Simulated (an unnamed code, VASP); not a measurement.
# LaFeO3: VASP beside the unnamed code, part 2 of 2

Aim: how closely do two programs agree when they are given the same cell, functional and k mesh? The cell is taken from a series of runs on this material, whose earlier steps may have relaxed, scaled, displaced or heated it; both programs get it as it stands.

VASP 6.6.1 and the unnamed code.

So far: Starting point; the unnamed code: single point, PBE0.

In doubt: where a d or f shell is part filled, a hybrid can land on a higher state (step 2), so the values of those runs are not to be relied on.

**3. VASP: single point, PBE0**

Level of this step: PBE0, spin-polarised from a ferromagnetic start; plane waves and PAW (La, Fe, O) (VASP).

The same cell, functional, mesh and smearing now go to VASP, with its own data sets.

Lines of VASP's logs that name or quote its potential files are left out.

The run reads the wave functions of an earlier VASP run, which isn't shown here.

Input file INCAR:

```
SYSTEM = LaFeO3
PREC = Accurate
ENCUT = 520
EDIFF = 1E-06
NELM = 100
ISMEAR = -1
SIGMA = 0.02
LREAL = .FALSE.
ALGO = Normal
LHFCALC = .TRUE.
AEXX = 0.25
GGA = PE
LASPH = .TRUE.
NBANDS = 58
ISPIN = 2
MAGMOM = -0 -0 4.08 4.08 0.21 0.21 0.21 0.21 0.21 0.21
LMAXMIX = 6
PRECFOCK = Fast
LORBIT = 11
LWAVE = .FALSE.
LCHARG = .FALSE.
KPAR = 8
NCORE = 2
ISIF = 2
```

Input file POSCAR:

```
LaFeO3
1.0
    2.8143600000      1.6248715036      4.5609433333
   -2.8143600000      1.6248715036      4.5609433333
    0.0000000000     -3.2497430072      4.5609433333
La Fe O
2 2 6
Direct
    0.7500000000      0.7500000000      0.7500000000
    0.2500000000      0.2500000000      0.2500000000
    0.5000000000      0.5000000000      0.5000000000
    0.0000000000      0.0000000000      0.0000000000
    0.8282429231      0.2500000000      0.6717570769
    0.2500000000      0.6717570769      0.8282429231
    0.6717570769      0.8282429231      0.2500000000
    0.1717570769      0.7500000000      0.3282429231
    0.7500000000      0.3282429231      0.1717570769
    0.3282429231      0.1717570769      0.7500000000
```

Input file KPOINTS:

```
Automatic mesh
0
Gamma
4 4 4
0 0 0
```

The projector-augmented-wave data sets are La, Fe and O (PBE family, release 64).

Run with:

```sh
> mpirun -np 16 vasp_std
```

Numbers of over 12 decimals in the logs are rounded to 6 here.

Output:

```text
[banner, memory and clock lines left out]
running   16 mpi-ranks, on    1 nodes
 distrk:  each k-point on    2 cores,    8 groups
 distr:  one band on    2 cores,    1 groups

 POSCAR found type information on POSCAR LaFeO
 POSCAR found :  3 types and      10 ions
 LDA part: xc-table for (Slater+PW92), standard interpolation
 found WAVECAR, reading the header
 POSCAR, INCAR and KPOINTS ok, starting setup
 FFT: planning ... GRIDC
 FFT: planning ... GRID_SOFT
 FFT: planning ... GRID
 reading WAVECAR
 the WAVECAR file was read successfully
 initial charge from wavefunction
 entering main loop
       N       E                     dE             d eps       ncg     rms          rms(c)
DAV:   1    -0.106420491338E+03   -0.10642E+03   -0.30455E+00  5434   0.255E+01    0.157E+01
DAV:   2    -0.108028045006E+03   -0.16076E+01   -0.27387E+00  4456   0.276E+01    0.168E+01
DAV:   3    -0.108272191374E+03   -0.24415E+00   -0.19135E+00  5120   0.887E+00    0.112E+01
DAV:   4    -0.108275174695E+03   -0.29833E-02   -0.24612E-01  4464   0.470E+00    0.567E+00
DAV:   5    -0.108272805189E+03    0.23695E-02   -0.84676E-02  5240   0.249E+00    0.261E+00
DAV:   6    -0.108272754279E+03    0.50910E-04   -0.15505E-02  4568   0.140E+00    0.191E+00
DAV:   7    -0.108272354064E+03    0.40022E-03   -0.53625E-03  5680   0.461E-01    0.112E+00
DAV:   8    -0.108272332243E+03    0.21821E-04   -0.10487E-03  4832   0.223E-01    0.585E-01
DAV:   9    -0.108272268107E+03    0.64136E-04   -0.35294E-04  4496   0.245E-01    0.332E-01
DAV:  10    -0.108272256973E+03    0.11134E-04   -0.11279E-04  5424   0.722E-02    0.208E-01
DAV:  11    -0.108272254768E+03    0.22054E-05   -0.14443E-05  5152   0.219E-02    0.125E-01
DAV:  12    -0.108272252639E+03    0.21292E-05   -0.32046E-06  3856   0.255E-02    0.788E-02
DAV:  13    -0.108272252825E+03   -0.18661E-06   -0.38249E-06  3720   0.248E-02
   1 F= -.10827225E+03 E0= -.10827225E+03  d E =-.513174E-11  mag=    10.0018
```

OUTCAR, selected parts (step 3):

```text
ion  position               nearest neighbor table
   1  0.750  0.750  0.750-  10 2.37   9 2.37   8 2.37
   2  0.250  0.250  0.250-   7 2.37   6 2.37   5 2.37
   3  0.500  0.500  0.500-   5 2.03   8 2.03   6 2.03   9 2.03   7 2.03  10 2.03
   4  0.000  0.000  0.000-   6 2.03   9 2.03   8 2.03   5 2.03   7 2.03  10 2.03
   5  0.828  0.250  0.672-   3 2.03   4 2.03   2 2.37
   6  0.250  0.672  0.828-   4 2.03   3 2.03   2 2.37
   7  0.672  0.828  0.250-   3 2.03   4 2.03   2 2.37
   8  0.172  0.750  0.328-   3 2.03   4 2.03   1 2.37
   9  0.750  0.328  0.172-   4 2.03   3 2.03   1 2.37
  10  0.328  0.172  0.750-   3 2.03   4 2.03   1 2.37

  LATTYP: Found a trigonal (rhomboedric) cell.
 ALAT       =     5.6002708597
 COS(alpha) =     0.4949071391

 Subroutine GETGRP returns: Found 12 space group operations
 (whereof  6 operations were pure point group operations)

The static configuration has the point symmetry S_6 .
 The point group associated with its full space group is D_3d.

 Found     13 irreducible k-points:

   k-points           NKPTS =     13   k-points in BZ     NKDIM =     64   number of bands    NBANDS=     58

   dimension x,y,z NGX =    42 NGY =   42 NGZ =   42
   dimension x,y,z NGXF=    84 NGYF=   84 NGZF=   84

   ENCUT  =  520.0 eV  38.22 Ry    6.18 a.u.  10.41 10.41 10.41*2*pi/ulx,y,z

   NELECT =      74.0000    total number of electrons

 k-points in reciprocal lattice and weights: Automatic mesh
   0.00000000  0.00000000  0.00000000       0.016
   0.25000000  0.00000000  0.00000000       0.094
   0.50000000  0.00000000  0.00000000       0.047
   0.25000000  0.25000000  0.00000000       0.094
   0.50000000  0.25000000 -0.00000000       0.188
  -0.25000000  0.25000000  0.00000000       0.094
   0.50000000  0.50000000  0.00000000       0.047
   0.25000000  0.25000000  0.25000000       0.031
   0.50000000  0.25000000  0.25000000       0.094
  -0.25000000  0.25000000  0.25000000       0.094
   0.50000000  0.50000000  0.25000000       0.094
  -0.25000000  0.50000000  0.25000000       0.094
   0.50000000  0.50000000  0.50000000       0.016

  exchange ACFDT corr.  =         0.00000000  see jH, gK, PRB 81, 115126

 average (electrostatic) potential at core
       1 -92.3598       2 -92.3598       3 -39.1617       4 -39.1617       5 -60.9487
       6 -60.9487       7 -60.9487       8 -60.9487       9 -60.9487      10 -60.9487

 E-fermi :   5.8959

 spin component 1
 k-point     1 :       0.0000    0.0000    0.0000
  band No.  band energies     occupation
    ...
     38       3.5586      1.00000
     39       3.5586      1.00000
     40       3.7833      1.00000
     41       5.4238      1.00000
     42       5.4238      1.00000
     43      11.3727      0.00000
     44      11.3727      0.00000
     45      11.4592      0.00000
     46      12.0806      0.00000
     47      12.3444      0.00000
    ...

 k-point     2 :       0.2500    0.0000    0.0000
  band No.  band energies     occupation
    ...
     38       3.4333      1.00000
     39       3.7742      1.00000
     40       3.8902      1.00000
     41       4.9491      1.00000
     42       5.0437      1.00000
     43      11.5130      0.00000
     44      11.8235      0.00000
     45      12.1352      0.00000
     46      12.4234      0.00000
     47      12.6525      0.00000
    ...

 k-point     3 :       0.5000    0.0000    0.0000
  band No.  band energies     occupation
    ...
     38       3.3076      1.00000
     39       4.2009      1.00000
     40       4.2009      1.00000
     41       4.3115      1.00000
     42       4.3115      1.00000
     43      12.2281      0.00000
     44      12.2281      0.00000
     45      12.3718      0.00000
     46      12.3718      0.00000
     47      12.6991      0.00000
    ...

 k-point     4 :       0.2500    0.2500    0.0000
  band No.  band energies     occupation
    ...
     38       3.5237      1.00000
     39       3.5666      1.00000
     40       3.9238      1.00000
     41       4.2941      1.00000
     42       5.4255      1.00000
     43      11.7463      0.00000
     44      11.8050      0.00000
     45      12.2429      0.00000
     46      12.6017      0.00000
     47      12.7194      0.00000
    ...

 k-point     5 :       0.5000    0.2500   -0.0000
  band No.  band energies     occupation
    ...
     38       3.3584      1.00000
     39       3.5366      1.00000
     40       3.7398      1.00000
     41       4.2894      1.00000
     42       5.0328      1.00000
     43      12.3010      0.00000
     44      12.4122      0.00000
     45      12.4934      0.00000
     46      12.6681      0.00000
     47      12.7283      0.00000
    ...

 k-point     6 :      -0.2500    0.2500    0.0000
  band No.  band energies     occupation
    ...
     38       3.5200      1.00000
     39       3.5810      1.00000
     40       4.1313      1.00000
     41       4.3474      1.00000
     42       4.7744      1.00000
     43      11.9299      0.00000
     44      12.3640      0.00000
     45      12.5533      0.00000
     46      12.6740      0.00000
     47      12.7076      0.00000
    ...

  Total       -2.8374327     -2.8374327     -4.8750423      0.0000000      0.0000000      0.0000000
  in kB      -36.3271687    -36.3271687    -62.4143381      0.0000000      0.0000000      0.0000000
  external PRESSURE =     -45.0228919 kB  Pullay stress =       0.0000000 kB

  energy-cutoff  :      520.00
  volume of cell :      125.14
      direct lattice vectors                 reciprocal lattice vectors
     2.814360000  1.624871504  4.560943333     0.177660285  0.102572213  0.073084296
    -2.814360000  1.624871504  4.560943333    -0.177660285  0.102572213  0.073084296
     0.000000000 -3.249743007  4.560943333     0.000000000 -0.205144427  0.073084296

 POSITION                                       TOTAL-FORCE (eV/Angst)
 -----------------------------------------------------------------------------------
      0.00000      0.00000     10.26212        -0.000000      0.000000     -0.000000
      0.00000      0.00000      3.42071        -0.000000      0.000000     -0.000000
      0.00000      0.00000      6.84141        -0.000000      0.000000     -0.000000
      0.00000      0.00000      0.00000        -0.000000      0.000000     -0.000000
      1.62738     -0.43103      7.98165        -0.047220     -0.081787     -0.000000
     -1.18698     -1.19384      7.98165        -0.047220      0.081787     -0.000000
     -0.44041      1.62487      7.98165         0.094439      0.000000      0.000000
     -1.62738      0.43103      5.70118         0.047220      0.081787     -0.000000
      1.18698      1.19384      5.70118         0.047220     -0.081787     -0.000000
      0.44041     -1.62487      5.70118        -0.094439      0.000000      0.000000
 -----------------------------------------------------------------------------------
    total drift:                                0.000000      0.000000      0.000000

  FREE ENERGIE OF THE ION-ELECTRON SYSTEM (eV)
  ---------------------------------------------------
  free  energy   TOTEN  =      -108.2722528253 eV

  energy  without entropy=     -108.2722528253  energy(sigma->0) =     -108.27225283

 total charge
# of ion       s       p       d       f       tot
--------------------------------------------------
    1        2.017   5.706   0.547   0.171   8.442
    2        2.017   5.706   0.547   0.171   8.442
    3        0.376   0.558   5.717   0.000   6.652
    4        0.376   0.558   5.717   0.000   6.652
    5        1.563   3.495   0.000   0.000   5.058
    6        1.563   3.495   0.000   0.000   5.058
    7        1.563   3.495   0.000   0.000   5.058
    8        1.563   3.495   0.000   0.000   5.058
    9        1.563   3.495   0.000   0.000   5.058
   10        1.563   3.495   0.000   0.000   5.058
--------------------------------------------------
tot         14.164  33.500  12.529   0.342  60.535

 magnetization (x)
# of ion       s       p       d       f       tot
--------------------------------------------------
    1        0.000   0.001  -0.004   0.000  -0.002
    2        0.000   0.001  -0.004   0.000  -0.002
    3        0.017   0.029   4.207   0.000   4.253
    4        0.017   0.029   4.207   0.000   4.253
    5        0.015   0.193   0.000   0.000   0.208
    6        0.015   0.193   0.000   0.000   0.208
    7        0.015   0.193   0.000   0.000   0.208
    8        0.015   0.193   0.000   0.000   0.208
    9        0.015   0.193   0.000   0.000   0.208
   10        0.015   0.193   0.000   0.000   0.208
--------------------------------------------------
tot          0.124   1.219   8.406   0.000   9.749

[... 6 further parts left out ...]
```

The run ends at a pressure of -4.50 GPa, with forces up to 0.094 eV/Å.

**4. Side by side**

Known differences besides the potentials themselves: exact exchange at q = 0 is treated differently, which shows on coarse meshes; VASP keeps PBE cores, the unnamed code makes them for the functional; the data sets hold 90 valence electrons in the unnamed code (on its default PAW (the set named soft_2) files) and 74 in VASP; the cutoff is 420 eV in the unnamed code and 520 eV in VASP; VASP takes a coarser grid for exact exchange (PRECFOCK = Fast); site moments are counted in spheres of each program's own size. Total energies have different zeros and are not compared.

Compared:

```tsv
quantity	unnamed code	VASP	difference
gap on the k mesh (eV)	2.854	2.784	+0.070
total moment (μB)	10.00	10.00	0.00
moment on Fe4 (μB)	4.08	4.25	-0.17
moment on Fe3 (μB)	4.08	4.25	-0.17
moment on O6 (μB)	0.21	0.21	0.00
moment on O5 (μB)	0.21	0.21	0.00
moment on O7 (μB)	0.21	0.21	0.00
moment on O8 (μB)	0.21	0.21	0.00
moment on O10 (μB)	0.21	0.21	0.00
moment on O9 (μB)	0.21	0.21	0.00
```

A gap on the mesh is an upper bound, since the band edges may lie between its points.

**5. Outcome**

```
difference in gap on the k mesh (single point, PBE0) : 0.070 eV
```

The difference in gap on the k mesh is 0.070 eV (single point, PBE0), within the 0.08 eV picked in this series as the mark of a large difference. The data sets hold unlike numbers of valence electrons (90 in the unnamed code and 74 in VASP), so part of the differences may come from the potentials. How closely two codes agree says nothing of how well the functional describes the real material.

[Lines on the potential files, build, host, timing and source positions are cut from VASP's logs without a mark.]

[Logs are printed without paths, hosts, clocks, repeated set-up lines and the standing remarks that a program may print on its own settings, such as how far it seeks lower states.]

[Hosts, paths, dates, database ids (printed as entryN), source tags and the programs' standing remarks are cut or masked in the printed files.]

[VASP runs that did not converge can be left out without a line of their own.]
